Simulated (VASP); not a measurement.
# Ti8Mo7 (a cell with a defect) in VASP: notebook

The runs below take Ti8Mo7 (a cell with a defect) through single point, relaxation of the atoms, with PBEsol.

All numbers are computed with VASP 6.6.1; they aren't measurements. Logs are shortened: lines on timing, memory, paths and dates and some standing lists are left out, and cuts for length are marked.

## (1) The cell of the first run

The cell holds a defect, 15 atoms: a = 5.696 Å, b = 5.696 Å, c = 8.501 Å, α = 90.00°, β = 90.00°, γ = 111.95°.

## (2) Single point, PBEsol

INCAR

```
PREC = Accurate
ENCUT = 400
EDIFF = 1E-6
ISMEAR = -1
SIGMA = 0.1
LREAL = False
LASPH = True
NELM = 120
ALGO = Normal
ISIF = 2
LWAVE = False
LCHARG = False
GGA = PS
NBANDS = 110
GGA_COMPAT = False
```

KPOINTS

```
Automatic mesh
0
Gamma
  2 2 2
```

POSCAR

```
Ti8Mo7
1.0
    3.1871400000     -4.7208400000      0.0000000000
    3.1871400000      4.7208400000      0.0000000000
    0.0000000000      0.0000000000      8.5014400000
Ti Mo
8 7
Direct
    0.2504794701      0.2504794701      0.2371537164
    0.2504794701      0.2504794701      0.7628462836
    0.2524651766      0.7475348234      0.2519735329
    0.2524651766      0.7475348234      0.7480264671
    0.7475348234      0.2524651766      0.2519735329
    0.7475348234      0.2524651766      0.7480264671
    0.7495205299      0.7495205299      0.2371537164
    0.7495205299      0.7495205299      0.7628462836
    0.0000000000      0.0000000000      0.5000000000
    0.0000000000      0.5000000000      0.0000000000
    0.0000000000      0.5000000000      0.5000000000
    0.5000000000      0.0000000000      0.0000000000
    0.5000000000      0.0000000000      0.5000000000
    0.5000000000      0.5000000000      0.0000000000
    0.5000000000      0.5000000000      0.5000000000
```

Potentials or basis: VASP PAW PBE potentials, release 64 (Ti_sv, Mo_sv).

Launch:

```sh
$ cat potpaw_PBE.64/Ti_sv/POTCAR potpaw_PBE.64/Mo_sv/POTCAR > POTCAR
$ mpirun -np 1 vasp_std > vasp.out
```

OUTCAR:

```text
PREC = Accurate
   ENCUT = 400
   EDIFF = 1E-6
   ISMEAR = -1
   LREAL = False
   LASPH = True
   NELM = 120
   ISIF = 2
   GGA = PS

 ion  position               nearest neighbor table
   1  0.250  0.250  0.237-  14 2.57  15 2.74   9 2.75   5 2.83   3 2.83   3 2.87   5 2.87  10 3.10
                            12 3.10
   2  0.250  0.250  0.763-  14 2.57  15 2.74   9 2.75   6 2.83   4 2.83   4 2.87   6 2.87  10 3.10
                            12 3.10
   3  0.252  0.748  0.252-  11 2.64  13 2.64  12 2.67  10 2.67   1 2.83   7 2.83   1 2.87   7 2.87
                            15 3.15  14 3.17   9 3.18
   4  0.252  0.748  0.748-  11 2.64  13 2.64  12 2.67  10 2.67   2 2.83   8 2.83   2 2.87   8 2.87
                            15 3.15  14 3.17   9 3.18
   5  0.748  0.252  0.252-  11 2.64  13 2.64  12 2.67  10 2.67   1 2.83   7 2.83   1 2.87   7 2.87
                            15 3.15  14 3.17   9 3.18
   6  0.748  0.252  0.748-  11 2.64  13 2.64  12 2.67  10 2.67   2 2.83   8 2.83   2 2.87   8 2.87
                            15 3.15  14 3.17   9 3.18
   7  0.750  0.750  0.237-  14 2.57  15 2.74   9 2.75   5 2.83   3 2.83   5 2.87   3 2.87  10 3.10
                            12 3.10
   8  0.750  0.750  0.763-  14 2.57  15 2.74   9 2.75   6 2.83   4 2.83   6 2.87   4 2.87  10 3.10
                            12 3.10
   9  0.000  0.000  0.500-   1 2.75   2 2.75   7 2.75   8 2.75  11 2.85  13 2.85  11 2.85  13 2.85
                             5 3.18   6 3.18   3 3.18   4 3.18  15 3.19  15 3.19
  10  0.000  0.500  0.000-   3 2.67   4 2.67   5 2.67   6 2.67  14 2.85  14 2.85   7 3.10   8 3.10
                             1 3.10   2 3.10  12 3.19  12 3.19
  11  0.000  0.500  0.500-   3 2.64   4 2.64   5 2.64   6 2.64   9 2.85  15 2.85   9 2.85  15 2.85
                            13 3.19  13 3.19
  12  0.500  0.000  0.000-   3 2.67   4 2.67   5 2.67   6 2.67  14 2.85  14 2.85   7 3.10   8 3.10
                             1 3.10   2 3.10  10 3.19  10 3.19
  13  0.500  0.000  0.500-   3 2.64   4 2.64   5 2.64   6 2.64   9 2.85  15 2.85  15 2.85   9 2.85
                            11 3.19  11 3.19
  14  0.500  0.500  0.000-   1 2.57   2 2.57   7 2.57   8 2.57  10 2.85  12 2.85  12 2.85  10 2.85
                             5 3.17   6 3.17   3 3.17   4 3.17
  15  0.500  0.500  0.500-   1 2.74   2 2.74   7 2.74   8 2.74  11 2.85  13 2.85  13 2.85  11 2.85
                             5 3.15   6 3.15   3 3.15   4 3.15   9 3.19   9 3.19

  LATTYP: Found a base centered orthorhombic cell.
 ALAT       =     6.3742800000
 B/A-ratio  =     1.4812151333
 C/A-ratio  =     1.3337098464

  Lattice vectors:

 A1 = (   3.1871400000,  -4.7208400000,   0.0000000000)
 A2 = (   3.1871400000,   4.7208400000,   0.0000000000)
 A3 = (   0.0000000000,   0.0000000000,   8.5014400000)

Analysis of symmetry for initial positions (statically):
=====================================================================
 Subroutine PRICEL returns:
 Original cell was already a primitive cell.

 Routine SETGRP: Setting up the symmetry group for a
 base centered orthorhombic supercell.

 Subroutine GETGRP returns: Found  8 space group operations
 (whereof  8 operations were pure point group operations)
 out of a pool of  8 trial point group operations.

The static configuration has the point symmetry D_2h.

Analysis of symmetry for dynamics (positions and initial velocities):
=====================================================================
 Subroutine PRICEL returns:
 Original cell was already a primitive cell.

 Routine SETGRP: Setting up the symmetry group for a
 base centered orthorhombic supercell.

 Subroutine GETGRP returns: Found  8 space group operations
 (whereof  8 operations were pure point group operations)
 out of a pool of  8 trial point group operations.

The dynamic configuration has the point symmetry D_2h.

 Subroutine INISYM returns: Found  8 space group operations
 (whereof  8 operations are pure point group operations),
 and found     1 'primitive' translations

----------------------------------------------------------------------------------------

                                     Primitive cell

  volume of cell :     255.8250

  direct lattice vectors                    reciprocal lattice vectors
     3.187140000 -4.720840000  0.000000000     0.156880463 -0.105913354  0.000000000
     3.187140000  4.720840000  0.000000000     0.156880463  0.105913354  0.000000000
     0.000000000  0.000000000  8.501440000     0.000000000  0.000000000  0.117627131

[... 52 lines left out ...]

  Length of vectors
     0.094642906  0.094642906  0.058813566

  Shift w.r.t. Gamma in fractional coordinates (k-lattice)
     0.000000000  0.000000000  0.000000000

 Subroutine IBZKPT returns following result:
 ===========================================

 Found      6 irreducible k-points:

 Following reciprocal coordinates:
            Coordinates               Weight
  0.000000  0.000000  0.000000      1.000000
  0.500000  0.000000  0.000000      2.000000
  0.500000  0.500000  0.000000      1.000000
  0.000000  0.000000  0.500000      1.000000
  0.500000  0.000000  0.500000      2.000000
  0.500000  0.500000  0.500000      1.000000
   k-points           NKPTS =      6   k-points in BZ     NKDIM =      6   number of bands    NBANDS=    110
   number of dos      NEDOS =    301   number of ions     NIONS =     15
   total plane-waves  NPLWV =  89600
   dimension x,y,z NGX =    40 NGY =   40 NGZ =   56
   dimension x,y,z NGXF=    80 NGYF=   80 NGZF=  112
   ions per type =               8   7
   NGX,Y,Z   is equivalent  to a cutoff of  11.67, 11.67, 10.95 a.u.
   NGXF,Y,Z  is equivalent  to a cutoff of  23.35, 23.35, 21.90 a.u.
 SYSTEM =  unknown system
   PREC   = accura    normal or accurate (medium, high low for compatibility)
   ISTART =      0    job   : 0-new  1-cont  2-samecut
   ICHARG =      2    charge: 1-file 2-atom 10-const
   ISPIN  =      1    spin polarized calculation?
   LNONCOLLINEAR =      F non collinear calculations
   LSORBIT =      F    spin-orbit coupling
   LASPH  =      T    aspherical Exc in radial PAW
   ENCUT  =  400.0 eV  29.40 Ry    5.42 a.u.   9.29  9.29 13.86*2*pi/ulx,y,z
   NELM   =    120;   NELMIN=  2; NELMDL= -5     # of ELM steps
   EDIFF  = 0.1E-05   stopping-criterion for ELM
   LREAL  =      F    real-space projection
   EDIFFG = 0.1E-04   stopping-criterion for IOM
   NSW    =      0    number of steps for IOM
   IBRION =     -1    ionic relax: 0-MD 1-quasi-New 2-CG
   NFREE  =      0    steps in history (QN), initial steepest desc. (CG)
   ISIF   =      2    stress and relaxation
   ISYM   =      2    0-nonsym 1-usesym 2-fastsym
   POTIM  = 0.5000    time-step for ionic-motion
   TEBEG  =    0.0;   TEEND  =   0.0 temperature during run
   PSTRESS=    0.0 pullay stress
   NELECT =     194.0000    total number of electrons
   NUPDOWN=      -1.0000    fix difference up-down
   EMIN   =  10.00;   EMAX   =-10.00  energy-range for DOS
   EFERMI =   0.00;   METHOD = LEGACY
   ISMEAR =    -1;   SIGMA  =   0.10  broadening in eV -4-tet -1-fermi 0-gaus
   EFERMI_NEDOS =   21; number of points for ismear=-14 and -15
   IALGO  =     38    algorithm
   IMIX   =      4    mixing-type and parameters
     AMIX     =   0.40;   BMIX     =  1.00
     AMIX_MAG =   1.60;   BMIX_MAG =  1.00
  volume/ion in A,a.u.               =      17.05       115.09
  Fermi-wavevector in a.u.,A,eV,Ry     =   1.492890  2.821153 30.323579  2.228720
  Thomas-Fermi vector in A             =   2.605360
   LORBIT       =      0    0 simple, 1 ext, 2 COOP (PROOUT), +10 PAW based schemes
   GGA     = PS    functional components
   LHFCALC =     F    Hartree Fock is set to
   AEXX    =    0.0000 exact exchange contribution
   IVDW    =     0    specifies the selected vdW correction
   LEPSILON=     F    determine dielectric tensor
   LRPA    =     F    only Hartree local field effects (RPA)
 non-spin polarized calculation
  energy-cutoff  :      400.00
  volume of cell :      255.82
 maximum number of plane-waves:      4687
 NGX is ok and might be reduce to    40
   NGX = 19   NGY = 19   NGZ = 27

 number of electron     194.0000020 magnetization

 Free energy of the ion-electron system (eV)
  ---------------------------------------------------
  ext. energy  EPLUGINS =         0.00000000
  ---------------------------------------------------
  free energy    TOTEN  =      -148.42283515 eV

  energy without entropy =     -147.95302944  energy(sigma->0) =     -148.18793229

 E-fermi :   9.2702     XC(G=0): -12.2675

 val. band max:        9.2630342850   @ k =   0.5000   0.5000   0.0000
 cond. band min:       9.2870882512   @ k =   0.5000   0.0000   0.5000
 fundamental gap:      0.0240539662
 Fermi energy:         9.2701615097

 k-point     1 :       0.0000    0.0000    0.0000
  band No.  band energies     occupation
      1     -51.1704      2.00000
      2     -51.1086      2.00000
      3     -51.0305      2.00000
      4     -51.0091      2.00000
      5     -50.9437      2.00000
      6     -50.9168      2.00000
[... 661 lines left out ...]
    108      10.6593      0.00000
    109      10.7464      0.00000
 [bands above 109 left out]

------------------------ aborting loop because EDIFF is reached ----------------------------------------

  FORCE on cell =-STRESS in cart. coord.  units (eV):
  Direction    XX          YY          ZZ          XY          YZ          ZX
  --------------------------------------------------------------------------------------
  -------------------------------------------------------------------------------------
  Total      -18.2711774    -12.7277297    -15.9755883     -0.0000000      0.0000000      0.0000000
  in kB     -114.4285000    -79.7110656   -100.0517133     -0.0000000      0.0000000      0.0000000
  external PRESSURE =     -98.0637596 kB  Pullay stress =       0.0000000 kB

 VOLUME and BASIS-vectors are now :
 -----------------------------------------------------------------------------
  energy-cutoff  :      400.00
  volume of cell :      255.82
      direct lattice vectors                 reciprocal lattice vectors
     3.187140000 -4.720840000  0.000000000     0.156880463 -0.105913354  0.000000000
     3.187140000  4.720840000  0.000000000     0.156880463  0.105913354  0.000000000
     0.000000000  0.000000000  8.501440000     0.000000000  0.000000000  0.117627131

 POSITION                                       TOTAL-FORCE (eV/Angst)
 -----------------------------------------------------------------------------------
      1.59663      0.00000      2.01615        -0.020527     -0.000000     -0.008727
      1.59663      0.00000      6.48529        -0.020527     -0.000000      0.008727
      3.18714      2.33714      2.14214        -0.000000     -0.008489     -0.015309
      3.18714      2.33714      6.35930        -0.000000     -0.008489      0.015309
      3.18714     -2.33714      2.14214        -0.000000      0.008489     -0.015309
      3.18714     -2.33714      6.35930        -0.000000      0.008489      0.015309
      4.77765      0.00000      2.01615         0.020527     -0.000000     -0.008727
      4.77765      0.00000      6.48529         0.020527     -0.000000      0.008727
      0.00000      0.00000      4.25072        -0.000000     -0.000000      0.000000
      1.59357      2.36042      0.00000        -0.000000     -0.000000      0.000000
      1.59357      2.36042      4.25072        -0.000000     -0.000000      0.000000
      1.59357     -2.36042      0.00000        -0.000000     -0.000000      0.000000
      1.59357     -2.36042      4.25072        -0.000000     -0.000000      0.000000
      3.18714      0.00000      0.00000        -0.000000      0.000000      0.000000
      3.18714      0.00000      4.25072        -0.000000     -0.000000      0.000000
 -----------------------------------------------------------------------------------
    total drift:                               -0.000000     -0.000000      0.000000

  FREE ENERGIE OF THE ION-ELECTRON SYSTEM (eV)
  ---------------------------------------------------
  free  energy   TOTEN  =      -148.4228351460 eV

  energy  without entropy=     -147.9530294378  energy(sigma->0) =     -148.18793229
```

Wall time 7.3 min (1 thread of Intel Xeon Platinum 8375C at 2.90GHz (Ice Lake), shared host); peak memory 0.32 GiB.

Results:

| Property | Result |
| --- | --- |
| Free energy | -148.4228 eV |
| Pressure | -9.8 GPa |
| Largest force | 0.022 eV/Å |
| Band gap on the k mesh | zero (bands 97 and 98 overlap by 0.74 eV) |

Forces on the atoms (eV/Å):
```
Ti  -0.021  0.000 -0.009
Ti  -0.021  0.000  0.009
Ti   0.000 -0.008 -0.015
Ti   0.000 -0.008  0.015
Ti   0.000  0.008 -0.015
Ti   0.000  0.008  0.015
Ti   0.021  0.000 -0.009
Ti   0.021  0.000  0.009
Mo   0.000  0.000  0.000
Mo   0.000  0.000  0.000
Mo   0.000  0.000  0.000
Mo   0.000  0.000  0.000
Mo   0.000  0.000  0.000
Mo   0.000  0.000  0.000
Mo   0.000  0.000  0.000
```

Caveat: the k points lie up to 0.59 Å⁻¹ apart, too coarse for converged energies and pressures of a metal; the PAW data sets were made with another functional, which shifts forces and pressure a little.

(Part 1 of 2 ends here.)
